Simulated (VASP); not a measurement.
# NaTl (Fd-3m) in VASP: further runs

NaTl is run at these levels: PBEsol; tasks: single point, relaxation of cell and atoms.

Everything below comes from runs of VASP 6.6.1. Logs are shortened: lines on timing, memory, paths and dates and some standing lists are left out, and cuts for length are marked.

**1. The cell of the first run**

The structure is cubic, space group Fd-3m (No. 227). Conventional cell: a = 7.482 Å, b = 7.482 Å, c = 7.482 Å, α = 90.00°, β = 90.00°, γ = 90.00°. Within 4.3 Å of Na (site symmetry -43m) lie 10 Tl at 3.24 to 3.74 Å and 4 Na at 3.24 Å. Within 4.3 Å of Tl (site symmetry -43m) lie 10 Na at 3.24 to 3.74 Å and 4 Tl at 3.24 Å.

**2. Single point, PBEsol**

Contents of INCAR:

```
SYSTEM = NaTl
PREC     = Accurate       ! precision mode
ENCUT    = 520            ! plane-wave cutoff, eV
EDIFF    = 1E-7           ! SCF threshold, eV
ISMEAR   = -1             ! smearing method
SIGMA    = 0.05           ! smearing width, eV
LREAL    = .FALSE.        ! projectors in reciprocal space
LASPH    = .TRUE.         ! aspherical terms in the spheres
NELM     = 60             ! most SCF steps
ALGO     = Normal         ! electronic algorithm
ISIF     = 2              ! what is computed and relaxed
LWAVE    = .FALSE.        ! write WAVECAR
LCHARG   = .FALSE.        ! write CHGCAR
GGA      = PS             ! functional
NBANDS   = 28             ! bands
```

Contents of KPOINTS:

```
Automatic mesh
0
G
  9 9 9
  0 0 0
```

Contents of POSCAR:

```
NaTl
1.0
    0.0000000000      3.7412145546      3.7412145546
    3.7412145546      0.0000000000      3.7412145546
    3.7412145546      3.7412145546      0.0000000000
Na Tl
2 2
Direct
    0.0000000000      0.0000000000      0.0000000000
    0.2500000000      0.2500000000      0.2500000000
    0.5000000000      0.5000000000      0.5000000000
    0.7500000000      0.7500000000      0.7500000000
```

Potentials or basis: VASP PAW PBE potentials, release 64 (Na_pv, Tl_d).

On the command line:

```bash
$ cat potpaw_PBE.64/Na_pv/POTCAR potpaw_PBE.64/Tl_d/POTCAR > POTCAR
$ mpirun -np 1 vasp_std > vasp.out
```

OUTCAR:

```text
SYSTEM = NaTl
   PREC = Accurate
   ENCUT = 520
   EDIFF = 1E-7
   ISMEAR = -1
   LREAL = .FALSE.
   LASPH = .TRUE.
   NELM = 60
   ISIF = 2
   GGA = PS

 ion  position               nearest neighbor table
   1  0.000  0.000  0.000-   4 3.24   4 3.24   4 3.24   4 3.24
   2  0.250  0.250  0.250-   3 3.24   3 3.24   3 3.24   3 3.24
   3  0.500  0.500  0.500-   2 3.24   2 3.24   2 3.24   2 3.24   4 3.24   4 3.24   4 3.24   4 3.24

   4  0.750  0.750  0.750-   3 3.24   3 3.24   3 3.24   1 3.24   3 3.24   1 3.24   1 3.24   1 3.24

  LATTYP: Found a face centered cubic cell.
 ALAT       =     7.4824291092

  Lattice vectors:

 A1 = (   0.0000000000,   3.7412145546,   3.7412145546)
 A2 = (   3.7412145546,   0.0000000000,   3.7412145546)
 A3 = (   3.7412145546,   3.7412145546,   0.0000000000)

Analysis of symmetry for initial positions (statically):
=====================================================================
 Subroutine PRICEL returns:
 Original cell was already a primitive cell.

 Routine SETGRP: Setting up the symmetry group for a
 face centered cubic supercell.

 Subroutine GETGRP returns: Found 48 space group operations
 (whereof 24 operations were pure point group operations)
 out of a pool of 48 trial point group operations.

The static configuration has the point symmetry T_d .
 The point group associated with its full space group is O_h .

Analysis of symmetry for dynamics (positions and initial velocities):
=====================================================================
 Subroutine PRICEL returns:
 Original cell was already a primitive cell.

 Routine SETGRP: Setting up the symmetry group for a
 face centered cubic supercell.

 Subroutine GETGRP returns: Found 48 space group operations
 (whereof 24 operations were pure point group operations)
 out of a pool of 48 trial point group operations.

The dynamic configuration has the point symmetry T_d .
 The point group associated with its full space group is O_h .

 Subroutine INISYM returns: Found 48 space group operations
 (whereof 24 operations are pure point group operations),
 and found     1 'primitive' translations

----------------------------------------------------------------------------------------

                                     Primitive cell

  volume of cell :     104.7292

  direct lattice vectors                    reciprocal lattice vectors
     0.000000000  3.741214555  3.741214555    -0.133646438  0.133646438  0.133646438
     3.741214555  0.000000000  3.741214555     0.133646438 -0.133646438  0.133646438
     3.741214555  3.741214555  0.000000000     0.133646438  0.133646438 -0.133646438

  length of vectors
     5.290876363  5.290876363  5.290876363     0.231482421  0.231482421  0.231482421

  position of ions in fractional coordinates (direct lattice)
     0.000000000  0.000000000  0.000000000
     0.250000000  0.250000000  0.250000000
     0.500000000  0.500000000  0.500000000
     0.750000000  0.750000000  0.750000000

  ion indices of the primitive-cell ions
   primitive index   ion index
                 1           1
                 2           2
                 3           3
                 4           4

----------------------------------------------------------------------------------------

 KPOINTS: Automatic mesh

Automatic generation of k-mesh.
 Grid dimensions read from file:
 generate k-points for:    9    9    9

 Generating k-lattice:

  Cartesian coordinates                     Fractional coordinates (reciprocal lattice)
    -0.014849604  0.014849604  0.014849604     0.111111111  0.000000000  0.000000000
     0.014849604 -0.014849604  0.014849604     0.000000000  0.111111111  0.000000000
     0.014849604  0.014849604 -0.014849604     0.000000000  0.000000000  0.111111111

  Length of vectors
     0.025720269  0.025720269  0.025720269

  Shift w.r.t. Gamma in fractional coordinates (k-lattice)
     0.000000000  0.000000000  0.000000000

 Subroutine IBZKPT returns following result:
 ===========================================

 Found     35 irreducible k-points:

 Following reciprocal coordinates:
            Coordinates               Weight
  0.000000  0.000000  0.000000      1.000000
  0.111111  0.000000  0.000000      8.000000
  0.222222  0.000000  0.000000      8.000000
  0.333333  0.000000  0.000000      8.000000
  0.444444  0.000000  0.000000      8.000000
  0.111111  0.111111  0.000000      6.000000
[... 16 lines left out ...]
 -0.333333  0.333333  0.000000     12.000000
  0.444444  0.444444  0.000000      6.000000
 [... further k-points ...]
   k-points           NKPTS =     35   k-points in BZ     NKDIM =     35   number of bands    NBANDS=     28
   number of dos      NEDOS =    301   number of ions     NIONS =      4
   total plane-waves  NPLWV =  64000
   dimension x,y,z NGX =    40 NGY =   40 NGZ =   40
   dimension x,y,z NGXF=    80 NGYF=   80 NGZF=   80
   ions per type =               2   2
   NGX,Y,Z   is equivalent  to a cutoff of  12.57, 12.57, 12.57 a.u.
   NGXF,Y,Z  is equivalent  to a cutoff of  25.14, 25.14, 25.14 a.u.
 SYSTEM =  NaTl
   PREC   = accura    normal or accurate (medium, high low for compatibility)
   ISTART =      0    job   : 0-new  1-cont  2-samecut
   ICHARG =      2    charge: 1-file 2-atom 10-const
   ISPIN  =      1    spin polarized calculation?
   LNONCOLLINEAR =      F non collinear calculations
   LSORBIT =      F    spin-orbit coupling
   LASPH  =      T    aspherical Exc in radial PAW
   ENCUT  =  520.0 eV  38.22 Ry    6.18 a.u.   9.84  9.84  9.84*2*pi/ulx,y,z
   NELM   =     60;   NELMIN=  2; NELMDL= -5     # of ELM steps
   EDIFF  = 0.1E-06   stopping-criterion for ELM
   LREAL  =      F    real-space projection
   EDIFFG = 0.1E-05   stopping-criterion for IOM
   NSW    =      0    number of steps for IOM
   IBRION =     -1    ionic relax: 0-MD 1-quasi-New 2-CG
   NFREE  =      0    steps in history (QN), initial steepest desc. (CG)
   ISIF   =      2    stress and relaxation
   ISYM   =      2    0-nonsym 1-usesym 2-fastsym
   POTIM  = 0.5000    time-step for ionic-motion
   TEBEG  =    0.0;   TEEND  =   0.0 temperature during run
   PSTRESS=    0.0 pullay stress
   NELECT =      40.0000    total number of electrons
   NUPDOWN=      -1.0000    fix difference up-down
   EMIN   =  10.00;   EMAX   =-10.00  energy-range for DOS
   EFERMI =   0.00;   METHOD = LEGACY
   ISMEAR =    -1;   SIGMA  =   0.05  broadening in eV -4-tet -1-fermi 0-gaus
   EFERMI_NEDOS =   21; number of points for ismear=-14 and -15
   IALGO  =     38    algorithm
   IMIX   =      4    mixing-type and parameters
     AMIX     =   0.40;   BMIX     =  1.00
     AMIX_MAG =   1.60;   BMIX_MAG =  1.00
  volume/ion in A,a.u.               =      26.18       176.69
  Fermi-wavevector in a.u.,A,eV,Ry     =   1.187788  2.244594 19.195643  1.410840
  Thomas-Fermi vector in A             =   2.323932
   LORBIT       =      0    0 simple, 1 ext, 2 COOP (PROOUT), +10 PAW based schemes
   GGA     = PS    functional components
   LHFCALC =     F    Hartree Fock is set to
   AEXX    =    0.0000 exact exchange contribution
   IVDW    =     0    specifies the selected vdW correction
   LEPSILON=     F    determine dielectric tensor
   LRPA    =     F    only Hartree local field effects (RPA)
 non-spin polarized calculation
  energy-cutoff  :      520.00
  volume of cell :      104.73
 maximum number of plane-waves:      2838
   NGX = 19   NGY = 19   NGZ = 19

 number of electron      40.0000012 magnetization

 Free energy of the ion-electron system (eV)
  ---------------------------------------------------
  ext. energy  EPLUGINS =         0.00000000
  ---------------------------------------------------
  free energy    TOTEN  =        -8.59139046 eV

  energy without entropy =       -8.58039987  energy(sigma->0) =       -8.58589517

 E-fermi :   4.4797     XC(G=0):  -9.1618

 val. band max:        4.4767347490   @ k =   0.4444   0.4444   0.0000
 cond. band min:       4.5148884730   @ k =  -0.4444   0.3333   0.0000
 fundamental gap:      0.0381537240
 Fermi energy:         4.4797375232

 k-point     1 :       0.0000    0.0000    0.0000
  band No.  band energies     occupation
      1     -20.3819      2.00000
      2     -20.3819      2.00000
      3     -20.3819      2.00000
      4     -20.3427      2.00000
      5     -20.3427      2.00000
      6     -20.3427      2.00000
[... 20 lines left out ...]
     27       9.2483      0.00000
     28       9.2483      0.00000

 k-point     2 :       0.1111    0.0000    0.0000
  band No.  band energies     occupation
      1     -20.3825      2.00000
      2     -20.3825      2.00000
      3     -20.3819      2.00000
      4     -20.3429      2.00000
      5     -20.3421      2.00000
      6     -20.3421      2.00000
[... 20 lines left out ...]
     27       8.9059      0.00000
     28       9.1376      0.00000

 k-point     3 :       0.2222    0.0000    0.0000
  band No.  band energies     occupation
      1     -20.3840      2.00000
      2     -20.3840      2.00000
      3     -20.3820      2.00000
      4     -20.3433      2.00000
      5     -20.3407      2.00000
      6     -20.3407      2.00000
[... 20 lines left out ...]
     27       8.7819      0.00000
     28       9.9610      0.00000

 k-point     4 :       0.3333    0.0000    0.0000
  band No.  band energies     occupation
      1     -20.3855      2.00000
      2     -20.3855      2.00000
      3     -20.3822      2.00000
      4     -20.3437      2.00000
      5     -20.3392      2.00000
      6     -20.3392      2.00000
[... 578 lines left out ...]
     27      11.3530      0.00000
     28      12.4374      0.00000

 k-point    23 :      -0.3333    0.3333    0.0000
  band No.  band energies     occupation
      1     -20.3925      2.00000
      2     -20.3890      2.00000
      3     -20.3706      2.00000
      4     -20.3550      2.00000
      5     -20.3359      2.00000
      6     -20.3333      2.00000
[... 20 lines left out ...]
     27      11.1252      0.00000
     28      12.3796      0.00000

 k-point    24 :       0.4444    0.4444    0.0000
  band No.  band energies     occupation
      1     -20.3911      2.00000
      2     -20.3911      2.00000
      3     -20.3665      2.00000
      4     -20.3598      2.00000
      5     -20.3339      2.00000
      6     -20.3339      2.00000
[... 20 lines left out ...]
     27      11.7734      0.00000
     28      11.9903      0.00000

 [... further k-points ...]

------------------------ aborting loop because EDIFF is reached ----------------------------------------

  FORCE on cell =-STRESS in cart. coord.  units (eV):
  Direction    XX          YY          ZZ          XY          YZ          ZX
  --------------------------------------------------------------------------------------
  -------------------------------------------------------------------------------------
  Total        0.0082742      0.0082742      0.0082742     -0.0000000     -0.0000000      0.0000000
  in kB        0.1265813      0.1265813      0.1265813     -0.0000000     -0.0000000      0.0000000
  external PRESSURE =       0.1265813 kB  Pullay stress =       0.0000000 kB

 VOLUME and BASIS-vectors are now :
 -----------------------------------------------------------------------------
  energy-cutoff  :      520.00
  volume of cell :      104.73
      direct lattice vectors                 reciprocal lattice vectors
     0.000000000  3.741214555  3.741214555    -0.133646438  0.133646438  0.133646438
     3.741214555  0.000000000  3.741214555     0.133646438 -0.133646438  0.133646438
     3.741214555  3.741214555  0.000000000     0.133646438  0.133646438 -0.133646438

 POSITION                                       TOTAL-FORCE (eV/Angst)
 -----------------------------------------------------------------------------------
      0.00000      0.00000      0.00000         0.000000      0.000000      0.000000
      1.87061      1.87061      1.87061        -0.000000     -0.000000     -0.000000
      3.74121      3.74121      3.74121         0.000000      0.000000     -0.000000
      5.61182      5.61182      5.61182         0.000000      0.000000     -0.000000
 -----------------------------------------------------------------------------------
    total drift:                               -0.000000     -0.000000      0.000000

  FREE ENERGIE OF THE ION-ELECTRON SYSTEM (eV)
  ---------------------------------------------------
  free  energy   TOTEN  =        -8.5913904615 eV

  energy  without entropy=       -8.5803998698  energy(sigma->0) =       -8.58589517
```

Run time: 56 s. Hardware: 1 thread of Intel Xeon Platinum 8488C (Sapphire Rapids), shared host; peak memory 0.28 GiB.

Results:

```
Free energy            : -8.5914 eV
Pressure               : 0.0 GPa
Band gap on the k mesh : zero (bands 20 and 21 overlap by 1.17 eV)
```

Caveat: the PAW data sets were made with another functional, which shifts forces and pressure a little; spin-orbit coupling is left out, which moves the levels of the heavy elements.

**3. Relaxation of cell and atoms, PBEsol**

Contents of INCAR:

```
PREC     = Accurate       # precision mode
ENCUT    = 600            # plane-wave cutoff, eV
EDIFF    = 1E-6           # SCF threshold, eV
ISMEAR   = -1             # smearing method
SIGMA    = 0.05           # smearing width, eV
LREAL    = F              # projectors in reciprocal space
LASPH    = T              # aspherical terms in the spheres
NELM     = 60             # most SCF steps
ALGO     = Normal         # electronic algorithm
ISIF     = 3              # what is computed and relaxed
LWAVE    = F              # write WAVECAR
LCHARG   = F              # write CHGCAR
GGA      = PS             # functional
IBRION   = 2              # ionic algorithm
NSW      = 80             # ionic steps
EDIFFG   = -0.01          # ionic threshold
```

Contents of KPOINTS:

```
Automatic mesh
0
Gamma
  9 9 9
```

Contents of POSCAR:

```
NaTl
1.0
    0.0000000000      3.7393524000      3.7393524000
    3.7393524000      0.0000000000      3.7393524000
    3.7393524000      3.7393524000      0.0000000000
Na Tl
2 2
Direct
    0.0000000000      0.0000000000      0.0000000000
    0.2500000000      0.2500000000      0.2500000000
    0.5000000000      0.5000000000      0.5000000000
    0.7500000000      0.7500000000      0.7500000000
```

Potentials or basis: VASP PAW PBE potentials, release 64 (Na_pv, Tl_d).

On the command line:

```bash
$ cat potpaw_PBE.64/Na_pv/POTCAR potpaw_PBE.64/Tl_d/POTCAR > POTCAR
$ mpirun -np 1 vasp_std > vasp.out
```

Run time: 86 s. Hardware: 1 thread of Intel Xeon Platinum 8488C (Sapphire Rapids), shared host; peak memory 0.32 GiB.

It converged, with:

- Free energy: -8.5917 eV
- Relaxed volume: 26.19 Å³/atom
- Relaxed cell: a = 5.291 Å, b = 5.291 Å, c = 5.291 Å, α = 60.00°, β = 60.00°, γ = 60.00°
- Space group after relaxing (to 0.1 Å): Fd-3m (No. 227)
- Energy gained by relaxing: 0.0 meV/atom
- Ionic steps: 2
- Pressure after relaxing: 0.0 GPa
- Band gap on the k mesh: zero (bands 20 and 21 overlap by 1.17 eV)

Final structure:
```
CELL_PARAMETERS angstrom
0.00000 3.74140 3.74140
3.74140 0.00000 3.74140
3.74140 3.74140 0.00000
ATOMIC_POSITIONS crystal
Na 0.00000 0.00000 0.00000
Na 0.25000 0.25000 0.25000
Tl 0.50000 0.50000 0.50000
Tl 0.75000 0.75000 0.75000
```

Levels at points of the mesh, in eV from the Fermi level:
```tsv
k point	band 16	band 17	band 18	band 19	band 20	band 21	band 22	band 23	band 24
(0.00, 0.00, 0.00)	-11.39	-8.96	-2.88	0.80	0.80	0.80	1.66	1.66	1.66
```

Caveat: the PAW data sets were made with another functional, which shifts forces and pressure a little; spin-orbit coupling is left out, which moves the levels of the heavy elements.
